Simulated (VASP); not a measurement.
# Te2Pt (Moncheite): structure and properties in VASP, part 4 of 5

What structure and properties does LDA give Te2Pt (Moncheite), and how near are they to the measured ones? The start is a cell from a database of measured crystal structures.

VASP 6.6.1, plane waves and PAW; the level of theory is named at each step.

So far. Step 5 (Bands along the symmetry lines (LDA)): There is no gap at this level. Step 6 (Total and projected DOS (LDA)): The finer mesh and the other smearing move the Fermi level by +0.04 eV from the 6×6×4 run, a small shift, which tests the Fermi level alone. Of the states within 0.3 eV of the Fermi level, the largest shares in the PAW spheres are Te p 29 % and Pt d 29 %. The rest lies in smaller channels or between the spheres. The relaxed cell has a = 4.017, c = 5.122 Å (conventional setting).

The database entry behind the starting cell differs from later determinations by our own check (about 0.4 % short, ideal inner coordinate), so it need not match the best structure at ambient conditions.

**7. Zone-centre phonons (LDA)**

Level of this step: LDA; plane waves and PAW (Te, Pt) (VASP).

Zone-centre modes test whether the atoms sit at a minimum within this cell. IBRION = 8 takes the force constants from linear response, which needs tightly converged orbitals.

File INCAR:

```
SYSTEM = Te2Pt
PREC = Accurate
ENCUT = 400
EDIFF = 1E-08
NELM = 100
ISMEAR = 1
SIGMA = 0.2
LREAL = .FALSE.
ALGO = Normal
GGA = CA
NBANDS = 17
LASPH = .TRUE.
LORBIT = 11
LWAVE = .FALSE.
LCHARG = .FALSE.
KPAR = 2
IBRION = 8
ISIF = 2
```

File POSCAR:

```
Te2Pt
1.0
    4.0172852372      0.0000000000      0.0000000000
   -2.0086426186      3.4790710697      0.0000000000
    0.0000000000      0.0000000000      5.1216661010
Te Pt
2 1
Direct
    0.3333333333      0.6666666667      0.2623624959
    0.6666666667      0.3333333333      0.7376375041
    0.0000000000      0.0000000000      0.0000000000
```

File KPOINTS:

```
Automatic mesh
0
Gamma
11 11 8
0 0 0
```

PAW data sets: Te and Pt (LDA family, release 64).

Started as:

```bash
$ mpirun -np 2 vasp_std
```

What it wrote:

```text
[... set-up lines as in an earlier step ...]
 entering main loop
       N       E                     dE             d eps       ncg     rms          rms(c)
DAV:   1     0.877657331331E+02    0.87766E+02   -0.80292E+03  3812   0.884E+02
DAV:   2    -0.130578251425E+02   -0.10082E+03   -0.98158E+02  4705   0.182E+02
DAV:   3    -0.167936853465E+02   -0.37359E+01   -0.36986E+01  4538   0.363E+01
DAV:   4    -0.168441280101E+02   -0.50443E-01   -0.50425E-01  4998   0.452E+00
DAV:   5    -0.168450110670E+02   -0.88306E-03   -0.88304E-03  4757   0.510E-01    0.138E+01
DAV:   6    -0.165307747660E+02    0.31424E+00   -0.21768E+00  3894   0.125E+01    0.887E+00
DAV:   7    -0.164224181380E+02    0.10836E+00   -0.55586E-01  3848   0.715E+00    0.384E+00
DAV:   8    -0.163865874759E+02    0.35831E-01   -0.84161E-02  4041   0.240E+00    0.948E-01
DAV:   9    -0.163853342137E+02    0.12533E-02   -0.73508E-03  4287   0.660E-01    0.475E-01
DAV:  10    -0.163852176033E+02    0.11661E-03   -0.10433E-03  4244   0.217E-01    0.843E-02
DAV:  11    -0.163851946462E+02    0.22957E-04   -0.14464E-04  4140   0.816E-02    0.356E-02
DAV:  12    -0.163851953465E+02   -0.70022E-06   -0.90082E-06  4701   0.193E-02    0.274E-02
DAV:  13    -0.163851949345E+02    0.41195E-06   -0.12582E-06  4130   0.728E-03    0.720E-03
DAV:  14    -0.163851945527E+02    0.38185E-06   -0.13943E-06  4019   0.968E-03    0.182E-03
DAV:  15    -0.163851945539E+02   -0.12708E-08   -0.69494E-08  4249   0.162E-03
   1 F= -.16385195E+02 E0= -.16384207E+02  d E =-.296146E-02
 Linear response reoptimize wavefunctions to high precision
DAV:   1    -0.163851945530E+02    0.97111E-09   -0.57388E-09  3949   0.657E-04
DAV:   2    -0.163851945530E+02   -0.34561E-10   -0.18283E-10  2016   0.927E-05
 Linear response DOF=           4
 Linear response progress:
  Degree of freedom:   1/  4
       N       E                     dE             d eps       ncg     rms          rms(c)
RMM:   1    -0.446242203793E-01   -0.44624E-01    0.33277E-02 41339   0.110E+00
RMM:   2    -0.436434294654E-01    0.98079E-03   -0.15237E-03 25725   0.225E-01    0.932E-02
RMM:   3    -0.435155238187E-01    0.12791E-03   -0.63381E-05 27194   0.492E-02    0.608E-02
RMM:   4    -0.433982800405E-01    0.11724E-03   -0.24012E-05 28198   0.263E-02    0.860E-03
RMM:   5    -0.433958019380E-01    0.24781E-05   -0.68003E-07 28536   0.556E-03    0.480E-03
RMM:   6    -0.433955924557E-01    0.20948E-06   -0.73381E-08 28876   0.181E-03    0.183E-03
RMM:   7    -0.433957850918E-01   -0.19264E-06   -0.59914E-09 29171   0.502E-04    0.687E-04
RMM:   8    -0.433955317294E-01    0.25336E-06    0.19971E-07 29501   0.163E-04    0.137E-04
RMM:   9    -0.433953962073E-01    0.13552E-06    0.90387E-08 29505   0.711E-05    0.291E-05
RMM:  10    -0.433953865593E-01    0.96480E-08    0.10499E-08 29689   0.454E-05    0.126E-05
 first order change of Fermi-energy  -0.65121E-05
 force on displaced ion       1 direction 1 :  -5.823   0.000  -0.000
 Linear response progress:
  Degree of freedom:   2/  4
       N       E                     dE             d eps       ncg     rms          rms(c)
RMM:   1    -0.562971457387E-01   -0.56297E-01    0.33030E-02  9062   0.110E+00
RMM:   2    -0.543298681557E-01    0.19673E-02   -0.16887E-03  5816   0.234E-01    0.142E-01
RMM:   3    -0.541620791380E-01    0.16779E-03   -0.14054E-04  6210   0.667E-02    0.986E-02
RMM:   4    -0.540485687537E-01    0.11351E-03   -0.58147E-05  6241   0.432E-02    0.493E-02
RMM:   5    -0.539905823064E-01    0.57986E-04   -0.16932E-05  6302   0.235E-02    0.108E-02
RMM:   6    -0.539974211569E-01   -0.68389E-05   -0.69171E-07  6373   0.503E-03    0.561E-03
RMM:   7    -0.539977514145E-01   -0.33026E-06   -0.16881E-07  6457   0.181E-03    0.132E-03
RMM:   8    -0.539969538671E-01    0.79755E-06   -0.10342E-07  6484   0.812E-04    0.463E-04
RMM:   9    -0.539966866852E-01    0.26718E-06   -0.71070E-08  6657   0.124E-04    0.954E-05
RMM:  10    -0.539966986375E-01   -0.11952E-07   -0.37276E-08  6697   0.731E-05    0.592E-05
RMM:  11    -0.539966695595E-01    0.29078E-07   -0.88154E-08  6779   0.449E-05    0.132E-05
RMM:  12    -0.539966744567E-01   -0.48971E-08   -0.46240E-08  6806   0.365E-05    0.680E-06
 first order change of Fermi-energy  -0.75354E+00
 force on displaced ion       1 direction 3 :  -0.000   0.000  -8.387
 Linear response progress:
  Degree of freedom:   3/  4
       N       E                     dE             d eps       ncg     rms          rms(c)
RMM:   1    -0.260416383370E+00   -0.26042E+00   -0.26760E-01 15549   0.327E+00
RMM:   2    -0.254350402539E+00    0.60660E-02   -0.64007E-03 13783   0.472E-01    0.166E-01
RMM:   3    -0.254358091980E+00   -0.76894E-05   -0.26012E-04 14895   0.103E-01    0.101E-01
RMM:   4    -0.254826458628E+00   -0.46837E-03   -0.36014E-04 15490   0.104E-01    0.147E-02
RMM:   5    -0.254816801767E+00    0.96569E-05   -0.20701E-05 15261   0.278E-02    0.747E-03
RMM:   6    -0.254842908007E+00   -0.26106E-04   -0.57320E-07 15781   0.482E-03    0.171E-03
RMM:   7    -0.254823175954E+00    0.19732E-04   -0.14552E-07 15695   0.180E-03    0.764E-04
RMM:   8    -0.254818834696E+00    0.43413E-05   -0.20808E-07 15635   0.111E-03    0.151E-04
RMM:   9    -0.254817760612E+00    0.10741E-05   -0.55574E-08 16495   0.436E-04    0.946E-05
RMM:  10    -0.254817830276E+00   -0.69664E-07    0.15237E-08 15916   0.210E-04    0.228E-05
RMM:  11    -0.254817832771E+00   -0.24951E-08   -0.24289E-08 16548   0.840E-05    0.110E-05
 first order change of Fermi-energy   0.46565E-04
 force on displaced ion       3 direction 1 : -12.276   0.000   0.000
 Linear response progress:
  Degree of freedom:   4/  4
       N       E                     dE             d eps       ncg     rms          rms(c)
RMM:   1    -0.271119448418E+00   -0.27112E+00   -0.26934E-01  6440   0.327E+00
RMM:   2    -0.264878568855E+00    0.62409E-02   -0.62069E-03  5625   0.487E-01    0.184E-01
RMM:   3    -0.264770747756E+00    0.10782E-03   -0.38286E-04  6105   0.120E-01    0.105E-01
RMM:   4    -0.265113063851E+00   -0.34232E-03   -0.40489E-04  6282   0.105E-01    0.226E-02
RMM:   5    -0.265169380251E+00   -0.56316E-04   -0.22353E-05  6168   0.272E-02    0.743E-03
RMM:   6    -0.265173033223E+00   -0.36530E-05   -0.33020E-07  6447   0.363E-03    0.240E-03
RMM:   7    -0.265155685726E+00    0.17347E-04   -0.63446E-08  6425   0.146E-03    0.821E-04
RMM:   8    -0.265147033573E+00    0.86522E-05   -0.30494E-08  6513   0.606E-04    0.188E-04
RMM:   9    -0.265146171758E+00    0.86181E-06   -0.38408E-09  6556   0.230E-04    0.614E-05
RMM:  10    -0.265145935507E+00    0.23625E-06   -0.30689E-09  6613   0.943E-05    0.146E-05
RMM:  11    -0.265145899817E+00    0.35690E-07   -0.27995E-08  6821   0.632E-05    0.707E-06
RMM:  12    -0.265145938048E+00   -0.38232E-07   -0.14050E-08  6760   0.540E-05    0.144E-06
RMM:  13    -0.265145931987E+00    0.60615E-08   -0.10172E-08  6681   0.516E-05    0.811E-07
 first order change of Fermi-energy  -0.32778E-03
 force on displaced ion       3 direction 3 :   0.000   0.000 -10.978
 Linear response finished
```

The job ended after 15 min (2 MPI ranks of AMD EPYC 7R43, shared host; peak memory 1.6 GiB).

OUTCAR, selected parts (step 7):

```text
   k-points           NKPTS =    110   k-points in BZ     NKDIM =    110   number of bands    NBANDS=     17

   NELECT =      22.0000    total number of electrons

  Total        0.0652626      0.0652626     -0.1653905      0.0000000      0.0000000     -0.0000000
  in kB        1.4607223      1.4607223     -3.7018082      0.0000000      0.0000000     -0.0000000
  external PRESSURE =      -0.2601212 kB  Pullay stress =       0.0000000 kB

 POSITION                                       TOTAL-FORCE (eV/Angst)
 -----------------------------------------------------------------------------------
     -0.00000      2.31938      1.34373        -0.000000      0.000000      0.036096
      2.00864      1.15969      3.77793         0.000000     -0.000000     -0.036096
      0.00000      0.00000      0.00000        -0.000000      0.000000      0.000000
 -----------------------------------------------------------------------------------
    total drift:                                0.000000     -0.000000     -0.000000

 Eigenvectors and eigenvalues of the dynamical matrix
 ----------------------------------------------------

   1 f  =    5.209261 THz    32.730750 2PiTHz  173.762234 cm-1    21.543762 meV
             X         Y         Z           dx          dy          dz
     -0.000000  2.319381  1.343733     0.000006    0.465428   -0.000000
      2.008643  1.159690  3.777933     0.000006    0.465428    0.000000
      0.000000  0.000000  0.000000    -0.000009   -0.752830    0.000000

   2 f  =    5.209261 THz    32.730750 2PiTHz  173.762234 cm-1    21.543762 meV
             X         Y         Z           dx          dy          dz
     -0.000000  2.319381  1.343733     0.465428   -0.000006   -0.000000
      2.008643  1.159690  3.777933     0.465428   -0.000006    0.000000
      0.000000  0.000000  0.000000    -0.752830    0.000009    0.000000

   3 f  =    4.927197 THz    30.958489 2PiTHz  164.353587 cm-1    20.377239 meV
             X         Y         Z           dx          dy          dz
     -0.000000  2.319381  1.343733     0.000000   -0.000000   -0.465564
      2.008643  1.159690  3.777933    -0.000000   -0.000000   -0.465564
      0.000000  0.000000  0.000000     0.000000    0.000000    0.752662

   4 f  =    4.647954 THz    29.203954 2PiTHz  155.039042 cm-1    19.222383 meV
             X         Y         Z           dx          dy          dz
     -0.000000  2.319381  1.343733    -0.000000   -0.000000   -0.707107
      2.008643  1.159690  3.777933    -0.000000   -0.000000    0.707107
      0.000000  0.000000  0.000000     0.000000    0.000000    0.000000

   5 f  =    3.247948 THz    20.407459 2PiTHz  108.339881 cm-1    13.432427 meV
             X         Y         Z           dx          dy          dz
     -0.000000  2.319381  1.343733    -0.000000   -0.707107   -0.000000
      2.008643  1.159690  3.777933     0.000000    0.707107    0.000000
      0.000000  0.000000  0.000000    -0.000000   -0.000000    0.000000

   6 f  =    3.247948 THz    20.407459 2PiTHz  108.339881 cm-1    13.432427 meV
             X         Y         Z           dx          dy          dz
     -0.000000  2.319381  1.343733     0.707107   -0.000000    0.000000
      2.008643  1.159690  3.777933    -0.707107    0.000000   -0.000000
      0.000000  0.000000  0.000000     0.000000   -0.000000    0.000000

   7 f/i=    0.000026 THz     0.000162 2PiTHz    0.000860 cm-1     0.000107 meV
             X         Y         Z           dx          dy          dz
     -0.000000  2.319381  1.343733     0.072815   -0.527328    0.000000
      2.008643  1.159690  3.777933     0.072815   -0.527328    0.000000
      0.000000  0.000000  0.000000     0.090034   -0.652028    0.000000

   8 f/i=    0.000026 THz     0.000162 2PiTHz    0.000860 cm-1     0.000107 meV
             X         Y         Z           dx          dy          dz
     -0.000000  2.319381  1.343733     0.527328    0.072815   -0.000000
      2.008643  1.159690  3.777933     0.527328    0.072815    0.000000
      0.000000  0.000000  0.000000     0.652028    0.090034    0.000000

   9 f/i=    0.001284 THz     0.008067 2PiTHz    0.042825 cm-1     0.005310 meV
             X         Y         Z           dx          dy          dz
     -0.000000  2.319381  1.343733     0.000000    0.000000    0.532212
      2.008643  1.159690  3.777933     0.000000    0.000000    0.532212
      0.000000  0.000000  0.000000    -0.000000    0.000000    0.658407

 ELASTIC MODULI CONTR FROM IONIC RELAXATION (kBar)
 Direction    XX          YY          ZZ          XY          YZ          ZX
 --------------------------------------------------------------------------------
 XX        -434.6609   -272.2611   -402.8131     -0.0000    170.3309      0.0000
 YY        -272.2611   -434.6609   -402.8131     -0.0000   -170.3309      0.0000
 ZZ        -402.8131   -402.8131   -459.0560     -0.0000     -0.0000      0.0000
 XY          -0.0000     -0.0000     -0.0000    -81.1999     -0.0000    141.2464
 YZ         170.3309   -170.3309     -0.0000     -0.0000   -357.2987      0.0000
 ZX           0.0000      0.0000      0.0000    141.2464      0.0000   -245.6967
 --------------------------------------------------------------------------------

[... 6 parts as in an earlier step ...]

[... 4 further parts left out ...]
```

Energies printed during the response cycles are not total energies of the cell.

This step gave:

```yaml
bands: 17
irreducible_k_points: 110
pressure_of_the_cell: -0.02601 GPa
largest_force_of_the_cell: 0.03610 eV/Å
fermi_energy: 8.903 eV
```

Modes at Γ, with each element's share of the kinetic energy:

```tsv
mode	frequency (cm⁻¹)	symmetry	Te %	Pt %
1	0.0	acoustic	57	43
2	0.0	acoustic	57	43
3	0.0	acoustic	57	43
4	108.3	Eg	100	0
5	108.3	Eg	100	0
6	155.0	A1g	100	0
7	164.4	A2u	43	57
8	173.8	Eu	43	57
9	173.8	Eu	43	57
```

Displacements in mode 4 (108.3 cm⁻¹), the largest set to 1:
```
Te1  1.00  0.00  0.00
Te2 -1.00  0.00  0.00
Pt3  0.00  0.00  0.00
```

Displacements in mode 6 (155.0 cm⁻¹), the largest set to 1:
```
Te1  0.00  0.00 -1.00
Te2  0.00  0.00  1.00
Pt3  0.00  0.00  0.00
```

The three acoustic modes come out at zero, and all others are real. By the characters of their eigenvectors the optical modes sort into (cm⁻¹) Raman active: Eg 108, A1g 155; infrared active: A2u 164, Eu 174. With a centre of inversion no mode is active in both.

**8. Core-level energies (LDA)**

Core levels shift with the potential at each site, so they tell like atoms on unlike sites apart.

File INCAR:

```
SYSTEM = Te2Pt
PREC = Accurate
ENCUT = 400
EDIFF = 1E-06
NELM = 100
ISMEAR = 0
SIGMA = 0.05
LREAL = .FALSE.
ALGO = Normal
GGA = CA
NBANDS = 17
LASPH = .TRUE.
LORBIT = 11
LWAVE = .FALSE.
LCHARG = .FALSE.
KPAR = 2
ICORELEVEL = 1
```

POSCAR is that of step 7.

File KPOINTS:

```
Automatic mesh
0
Gamma
6 6 4
0 0 0
```

Started as:

```bash
$ mpirun -np 2 vasp_std
```

What it wrote:

```text
[... set-up lines as in an earlier step ...]
 entering main loop
       N       E                     dE             d eps       ncg     rms          rms(c)
[... 14 cycles as in an earlier step ...]
   1 F= -.16382898E+02 E0= -.16382490E+02  d E =-.814909E-03
```

The job ended after 22 s (2 MPI ranks; peak memory 0.25 GiB; 40 s of CPU time).

Parts of OUTCAR (step 8):

```text
   NELECT =      22.0000    total number of electrons

 the core state eigenenergies are
   1-  1s -31423.1087  2s  -4813.6499  2p  -4326.7293  3s   -947.1837  3p   -788.2696
       3d   -546.4184  4s   -150.1285  4p   -100.6763  4d    -28.4875
   2-  1s -31423.1087  2s  -4813.6499  2p  -4326.7293  3s   -947.1837  3p   -788.2696
       3d   -546.4184  4s   -150.1285  4p   -100.6763  4d    -28.4875
   3-  1s -77837.5872  2s -13678.3041  2p -11870.8019  3s  -3205.8588  3p  -2678.5000
       3d  -2104.9716  4s   -679.1125  4p   -505.7850  4d   -294.8001  4f    -59.3551
       5s    -89.9776  5p    -44.3634

 E-fermi :   8.9378

[... 19 parts as in an earlier step ...]

[... 2 further parts left out ...]
```

These are scalar-relativistic Kohn-Sham levels of the ground state, with no core hole, so they are not binding energies.

This step gave:

- SCF cycles: 14
- irreducible k-points: 24
- free energy (TOTEN): -16.38 eV
- Fermi energy: 8.938 eV
- pressure: 0.004192 GPa

Kohn-Sham core levels. Core levels, by row:

```tsv
atom	shell	level below the Fermi level (eV)
Te1	1s	31432
Te1	2s	4823
Te1	2p	4336
Te1	3s	956.1
Te1	3p	797.2
Te1	3d	555.4
Te1	4s	159.1
Te1	4p	109.6
Te1	4d	37.43
Te2	1s	31432
Te2	2s	4823
Te2	2p	4336
Te2	3s	956.1
Te2	3p	797.2
Te2	3d	555.4
Te2	4s	159.1
Te2	4p	109.6
Te2	4d	37.43
Pt3	1s	77846
Pt3	2s	13687
Pt3	2p	11880
Pt3	3s	3215
Pt3	3p	2687
Pt3	3d	2114
Pt3	4s	688
Pt3	4p	514.7
Pt3	4d	303.7
Pt3	4f	68.29
Pt3	5s	98.92
Pt3	5p	53.3
```

Atoms of one element give levels within 0.1 eV of each other.

(Continued in part 5 of 5.)

[Lines on the potential files, build, host, timing and source positions are cut from VASP's logs without a mark.]

[Logs are printed without paths, hosts, clocks, repeated set-up lines and the standing remarks that a program may print on its own settings, such as how far it seeks lower states.]

[Hosts, paths, dates, database ids (printed as entryN), source tags and the programs' standing remarks are cut or masked in the printed files.]

[A measured line is paired with the nearest computed mode of its activity, which favours agreement.]

[In band tables of VASP the shares of atoms and orbitals are scaled to a sum of 1 inside the atoms' spheres.]
